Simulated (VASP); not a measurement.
# YSi2Ni2: the relaxed cell at several levels

How close do the usual functionals, with and without dispersion, come to the cell of YSi2Ni2? The levels: LDA, PBEsol, r2SCAN, r2SCAN + rVV10, BLYP + D3(BJ), PBEsol + D3(BJ) and optB88-vdW. The start is a cell from a database of measured crystal structures.

Main program and level: VASP 6.6.1; LDA, spin-polarised from a ferromagnetic start; plane waves and PAW (Y_sv, Si, Ni), in the first sound run; inputs show where later runs differ.

## (1) Set-up

The structure is tetragonal, space group I4/mmm (No. 139). The conventional cell has a = 3.959 Å, b = 3.959 Å, c = 9.550 Å, α = 90.00°, β = 90.00°, γ = 90.00°. Nearest to Y lie 10 Si at 3.06 to 3.53 Å and 8 Ni at 3.10 Å. Si has 4 Ni at 2.29 Å and 1 Si at 2.48 Å and 5 Y at 3.06 to 3.53 Å nearest. Ni has 4 Si at 2.29 Å and 4 Ni at 2.80 Å and 4 Y at 3.10 Å nearest. Farther neighbours are not listed.

Structure file:

```xyz
5
Lattice="-1.9795 1.9795 4.7750 1.9795 -1.9795 4.7750 1.9795 1.9795 -4.7750" Properties=species:S:1:pos:R:3 pbc="T T T"
Y     0.0000    0.0000    0.0000
Si    0.0000    0.0000    3.5335
Si    0.0000    0.0000    6.0165
Ni    0.0000    1.9795    2.3875
Ni    1.9795    0.0000    2.3875
```

## (2) Magnetic order: ferromagnetic

The properties of a magnet depend on its order, so a few collinear patterns are compared first on the cell as listed, beginning with all moments parallel. LDA, the lowest rung, knows the local density alone.

Input file INCAR:

```
SYSTEM = YSi2Ni2
PREC = Accurate
ENCUT = 400
EDIFF = 1E-06
NELM = 100
ISMEAR = -1
SIGMA = 0.05
LREAL = .FALSE.
ALGO = Normal
GGA = CA
NBANDS = 30
ISPIN = 2
MAGMOM = 0 0 0 1 1
LASPH = .TRUE.
LMAXMIX = 4
LORBIT = 11
LWAVE = .FALSE.
LCHARG = .FALSE.
KPAR = 8
ISIF = 2
```

Input file POSCAR:

```
YSi2Ni2
1.0
   -1.9795000000      1.9795000000      4.7750000000
    1.9795000000     -1.9795000000      4.7750000000
    1.9795000000      1.9795000000     -4.7750000000
Y Si Ni
1 2 2
Direct
    0.0000000000      0.0000000000      0.0000000000
    0.3700000000      0.3700000000      0.0000000000
    0.6300000000      0.6300000000      0.0000000000
    0.7500000000      0.2500000000      0.5000000000
    0.2500000000      0.7500000000      0.5000000000
```

Input file KPOINTS:

```
Automatic mesh
0
Gamma
8 8 8
0 0 0
```

The projector-augmented-wave data sets are Y_sv, Si and Ni (PBE family, release 64).

The run is started by

```bash
mpirun -np 8 vasp_std
```

The log of the run:

```text
[banner, memory and clock lines left out]
running    8 mpi-ranks, on    1 nodes
 distrk:  each k-point on    1 cores,    8 groups
 distr:  one band on    1 cores,    1 groups

 POSCAR found type information on POSCAR Y SiNi
 POSCAR found :  3 types and       5 ions
|                                                                             |
|           W    W    AA    RRRRR   N    N  II  N    N   GGGG   !!!           |
|           W    W   A  A   R    R  NN   N  II  NN   N  G    G  !!!           |
|           W    W  A    A  R    R  N N  N  II  N N  N  G       !!!           |
|           W WW W  AAAAAA  RRRRR   N  N N  II  N  N N  G  GGG   !            |
|           WW  WW  A    A  R   R   N   NN  II  N   NN  G    G                |
|           W    W  A    A  R    R  N    N  II  N    N   GGGG   !!!           |
|                                                                             |
|     For optimal performance we recommend to set                             |
|       NCORE = 2 up to number-of-cores-per-socket                            |
|     NCORE specifies how many cores store one orbital (NPAR=cpu/NCORE).      |
|     This setting can greatly improve the performance of VASP for DFT.       |
|     The default, NCORE=1 might be grossly inefficient on modern             |
|     multi-core architectures or massively parallel machines. Do your        |
|     Unfortunately you need to use the default for GW and RPA                |
|     calculations (for HF NCORE is supported but not extensively tested      |
|     yet).                                                                   |
|                                                                             |

|                                                                             |
|               ----> ADVICE to this user running VASP <----                  |
|                                                                             |
|     You enforced a specific xc type in the INCAR file but a different       |
|     [... a line on the potential file left out ...]
|     I HOPE YOU KNOW WHAT YOU ARE DOING!                                     |
|                                                                             |

 LDA part: xc-table for (Slater(with rela. corr.)+CA(PZ))
 , standard interpolation
 POSCAR, INCAR and KPOINTS ok, starting setup
 FFT: planning ... GRIDC
 FFT: planning ... GRID_SOFT
 FFT: planning ... GRID
 WAVECAR not read
 entering main loop
       N       E                     dE             d eps       ncg     rms          rms(c)
DAV:   1     0.206307070232E+03    0.20631E+03   -0.14594E+04  7080   0.116E+03
DAV:   2    -0.266139814846E+02   -0.23292E+03   -0.22240E+03  7332   0.292E+02
DAV:   3    -0.406598199329E+02   -0.14046E+02   -0.13627E+02  8554   0.777E+01
DAV:   4    -0.412630780580E+02   -0.60326E+00   -0.59928E+00 10608   0.138E+01
DAV:   5    -0.412730163285E+02   -0.99383E-02   -0.99338E-02  8850   0.167E+00    0.393E+01
DAV:   6    -0.501093691242E+02   -0.88364E+01   -0.88745E+01  8444   0.140E+02    0.354E+01
DAV:   7    -0.366162871901E+02    0.13493E+02   -0.34683E+01  9064   0.915E+01    0.154E+01
DAV:   8    -0.373449607620E+02   -0.72867E+00   -0.62779E+00 11216   0.249E+01    0.150E+01
DAV:   9    -0.366590882539E+02    0.68587E+00   -0.29832E+00  9064   0.240E+01    0.477E+00
DAV:  10    -0.366889135903E+02   -0.29825E-01   -0.15483E-01  9542   0.369E+00    0.238E+00
DAV:  11    -0.366792562814E+02    0.96573E-02   -0.21637E-02  9776   0.203E+00    0.117E+00
DAV:  12    -0.366782570034E+02    0.99928E-03   -0.36270E-03  9786   0.468E-01    0.619E-01
DAV:  13    -0.366765002024E+02    0.17568E-02   -0.20096E-03 10302   0.599E-01    0.203E-01
DAV:  14    -0.366764696295E+02    0.30573E-04   -0.46421E-04 10374   0.164E-01    0.108E-01
DAV:  15    -0.366764237143E+02    0.45915E-04   -0.88561E-05 10144   0.134E-01    0.311E-02
DAV:  16    -0.366764288796E+02   -0.51653E-05   -0.17363E-05  9598   0.357E-02    0.349E-02
DAV:  17    -0.366764250855E+02    0.37942E-05   -0.71753E-06  8494   0.381E-02    0.756E-03
DAV:  18    -0.366764252365E+02   -0.15106E-06   -0.10400E-06  4444   0.755E-03
   1 F= -.36676425E+02 E0= -.36663049E+02  d E =-.267520E-01  mag=     0.0001
```

The job ended after 57 s (8 MPI ranks of AMD EPYC 7R43, shared host; peak memory 2.5 GiB; 7.4 min of CPU time).

The logs omit lines about the potential files and the build; timing stands in the text.

OUTCAR, selected parts (step 2):

```text
ion  position               nearest neighbor table
   1  0.000  0.000  0.000-   3 3.06   3 3.06   3 3.06   2 3.06   3 3.06   2 3.06   2 3.06   2 3.06
                             5 3.10   4 3.10   5 3.10   4 3.10   4 3.10   4 3.10   5 3.10   5 3.10
   2  0.370  0.370  0.000-   4 2.29   5 2.29   5 2.29   4 2.29   3 2.48   1 3.06   1 3.06   1 3.06
                             1 3.06   1 3.53
   3  0.630  0.630  0.000-   5 2.29   4 2.29   4 2.29   5 2.29   2 2.48   1 3.06   1 3.06   1 3.06
                             1 3.06   1 3.53
   4  0.750  0.250  0.500-   2 2.29   3 2.29   2 2.29   3 2.29   5 2.80   5 2.80   5 2.80   5 2.80
                             1 3.10   1 3.10   1 3.10   1 3.10
   5  0.250  0.750  0.500-   2 2.29   3 2.29   2 2.29   3 2.29   4 2.80   4 2.80   4 2.80   4 2.80
                             1 3.10   1 3.10   1 3.10   1 3.10

  LATTYP: Found a body centered tetragonal cell.
 ALAT       =     3.9590000000
 C/A-ratio  =     2.4122253094

 Subroutine GETGRP returns: Found 16 space group operations
 (whereof 16 operations were pure point group operations)

The static configuration has the point symmetry D_4h.

 Found     59 irreducible k-points:

   k-points           NKPTS =     59   k-points in BZ     NKDIM =     59   number of bands    NBANDS=     30

   dimension x,y,z NGX =    36 NGY =   36 NGZ =   36
   dimension x,y,z NGXF=    72 NGYF=   72 NGZF=   72

   ENCUT  =  400.0 eV  29.40 Ry    5.42 a.u.   9.03  9.03  9.03*2*pi/ulx,y,z

   NELECT =      39.0000    total number of electrons

 k-points in reciprocal lattice and weights: Automatic mesh
   0.00000000  0.00000000  0.00000000       0.002
   0.12500000 -0.00000000  0.00000000       0.016
   0.25000000 -0.00000000  0.00000000       0.016
   0.37500000  0.00000000  0.00000000       0.016
   0.50000000 -0.00000000  0.00000000       0.008
   0.12500000  0.12500000  0.00000000       0.016
   0.25000000  0.12500000  0.00000000       0.031
   0.37500000  0.12500000  0.00000000       0.031
   0.50000000  0.12500000  0.00000000       0.031
[...]
-0.37500000 -0.37500000  0.37500000       0.004
   0.50000000  0.50000000  0.50000000       0.002

 average (electrostatic) potential at core
       1 -32.1383       2 -80.8020       3 -80.8020       4 -83.2983       5 -83.2983

 E-fermi :   7.5187

 spin component 1
 k-point     1 :       0.0000    0.0000    0.0000
  band No.  band energies     occupation
    ...
     16       6.0277      1.00000
     17       6.2425      1.00000
     18       6.2425      1.00000
     19       6.6470      1.00000
     20       7.0871      0.99982
     21       9.5102      0.00000
     22       9.5102      0.00000
     23      10.5660      0.00000
     24      11.0267      0.00000
     25      12.0674      0.00000
    ...

 k-point     2 :       0.1250   -0.0000    0.0000
  band No.  band energies     occupation
    ...
     16       6.0181      1.00000
     17       6.0335      1.00000
     18       6.1314      1.00000
     19       6.9798      0.99998
     20       7.0400      0.99993
     21       8.9098      0.00000
     22       9.4017      0.00000
     23      11.4184      0.00000
     24      11.4256      0.00000
     25      11.7607      0.00000
    ...

 k-point     3 :       0.2500   -0.0000    0.0000
  band No.  band energies     occupation
    ...
     16       5.7825      1.00000
     17       5.8539      1.00000
     18       6.2479      1.00000
     19       7.1315      0.99957
     20       7.4589      0.76784
     21       8.4425      0.00000
     22       9.6834      0.00000
     23      10.7708      0.00000
     24      12.2806      0.00000
     25      12.2898      0.00000
    ...

 k-point     4 :       0.3750    0.0000    0.0000
  band No.  band energies     occupation
    ...
     15       5.5039      1.00000
     16       5.5347      1.00000
     17       5.7920      1.00000
     18       6.1945      1.00000
     19       7.4544      0.78362
     20       7.8607      0.00107
     21       8.9634      0.00000
     22      10.0169      0.00000
     23      10.5535      0.00000
     24      11.2451      0.00000
    ...

 k-point     5 :       0.5000   -0.0000    0.0000
  band No.  band energies     occupation
    ...
     15       5.3519      1.00000
     16       5.3853      1.00000
     17       5.7745      1.00000
     18       6.1425      1.00000
     19       7.3679      0.95330
     20       8.8516      0.00000
     21       9.1169      0.00000
     22       9.9801      0.00000
     23      10.0815      0.00000
     24      11.2331      0.00000
    ...

 k-point     6 :       0.1250    0.1250    0.0000
  band No.  band energies     occupation
    ...
     16       5.9181      1.00000
     17       6.0217      1.00000
     18       6.3560      1.00000
     19       6.9094      0.99999
     20       7.1960      0.99843
     21       8.3837      0.00000
     22      10.1181      0.00000
     23      11.1663      0.00000
     24      11.2933      0.00000
     25      12.2592      0.00000
    ...

  Total       -3.1873977     -3.1873977     -3.5032066      0.0000000      0.0000000     -0.0000000
  in kB      -68.2342563    -68.2342563    -74.9949375      0.0000000      0.0000000     -0.0000000
  external PRESSURE =     -70.4878167 kB  Pullay stress =       0.0000000 kB

  energy-cutoff  :      400.00
  volume of cell :       74.84
      direct lattice vectors                 reciprocal lattice vectors
    -1.979500000  1.979500000  4.775000000     0.000000000  0.252589038  0.104712042
     1.979500000 -1.979500000  4.775000000     0.252589038  0.000000000  0.104712042
     1.979500000  1.979500000 -4.775000000     0.252589038  0.252589038  0.000000000

 POSITION                                       TOTAL-FORCE (eV/Angst)
 -----------------------------------------------------------------------------------
      0.00000      0.00000      0.00000        -0.000000     -0.000000      0.000000
      0.00000      0.00000      3.53350         0.000000      0.000000      0.114559
      0.00000      0.00000      6.01650        -0.000000     -0.000000     -0.114559
     -0.00000      1.97950      2.38750        -0.000000     -0.000000      0.000000
      1.97950     -0.00000      2.38750        -0.000000     -0.000000      0.000000
 -----------------------------------------------------------------------------------
    total drift:                               -0.000000      0.000000     -0.000000

  FREE ENERGIE OF THE ION-ELECTRON SYSTEM (eV)
  ---------------------------------------------------
  free  energy   TOTEN  =       -36.6764252365 eV

  energy  without entropy=      -36.6496732447  energy(sigma->0) =      -36.66304924

 total charge
# of ion       s       p       d       f       tot
--------------------------------------------------
    1        2.170   6.378   1.043   0.041   9.632
    2        0.751   0.915   0.000   0.000   1.667
    3        0.751   0.915   0.000   0.000   1.667
    4        0.505   0.578   8.455   0.000   9.538
    5        0.505   0.578   8.455   0.000   9.538
--------------------------------------------------
tot          4.683   9.365  17.953   0.041  32.042

 magnetization (x)
# of ion       s       p       d       f       tot
--------------------------------------------------
    1        0.000   0.000  -0.000   0.000   0.000
    2        0.000  -0.000   0.000   0.000  -0.000
    3        0.000  -0.000   0.000   0.000  -0.000
    4       -0.000  -0.000  -0.000   0.000  -0.000
    5       -0.000  -0.000  -0.000   0.000  -0.000
--------------------------------------------------
tot         -0.000  -0.000  -0.000   0.000  -0.000

[... 6 further parts left out ...]
```

The PAW data sets were made with PBE, though LDA sets exist; this is a small mismatch. At this level the cell is under a tension of 7.0 GPa, so at these settings it is away from equilibrium.

Numbers from this step:

* SCF cycles: 18
* electrons: 39
* bands: 30
* irreducible k-points: 59
* symmetry operations: 16
* free energy (TOTEN): -36.68 eV
* energy at zero smearing: -36.66 eV
* Fermi energy: 7.519 eV
* pressure: -7.049 GPa
* metallic: yes

The spin moment in the PAW sphere vanishes on all atoms.

Force by atom:

```
atom  x (eV/Å)  y (eV/Å)  z (eV/Å)   size
  Y1     0.000     0.000     0.000  0.000
 Si2     0.000     0.000     0.115  0.115
 Si3     0.000     0.000    -0.115  0.115
 Ni4     0.000     0.000     0.000  0.000
 Ni5     0.000     0.000     0.000  0.000
```

The moments fall under 0.1 μB, and the mesh shows no gap.

(Continued in part 2 of 7.)

[Lines on the potential files, build, host, timing and source positions are cut from VASP's logs without a mark.]

[Logs are printed without paths, hosts, clocks, repeated set-up lines and the standing remarks that a program may print on its own settings, such as how far it seeks lower states.]

[Hosts, paths, dates, database ids (printed as entryN), source tags and the programs' standing remarks are cut or masked in the printed files.]

[A measured line is paired with the nearest computed mode of its activity, which favours agreement.]

[In band tables of VASP the shares of atoms and orbitals are scaled to a sum of 1 inside the atoms' spheres.]
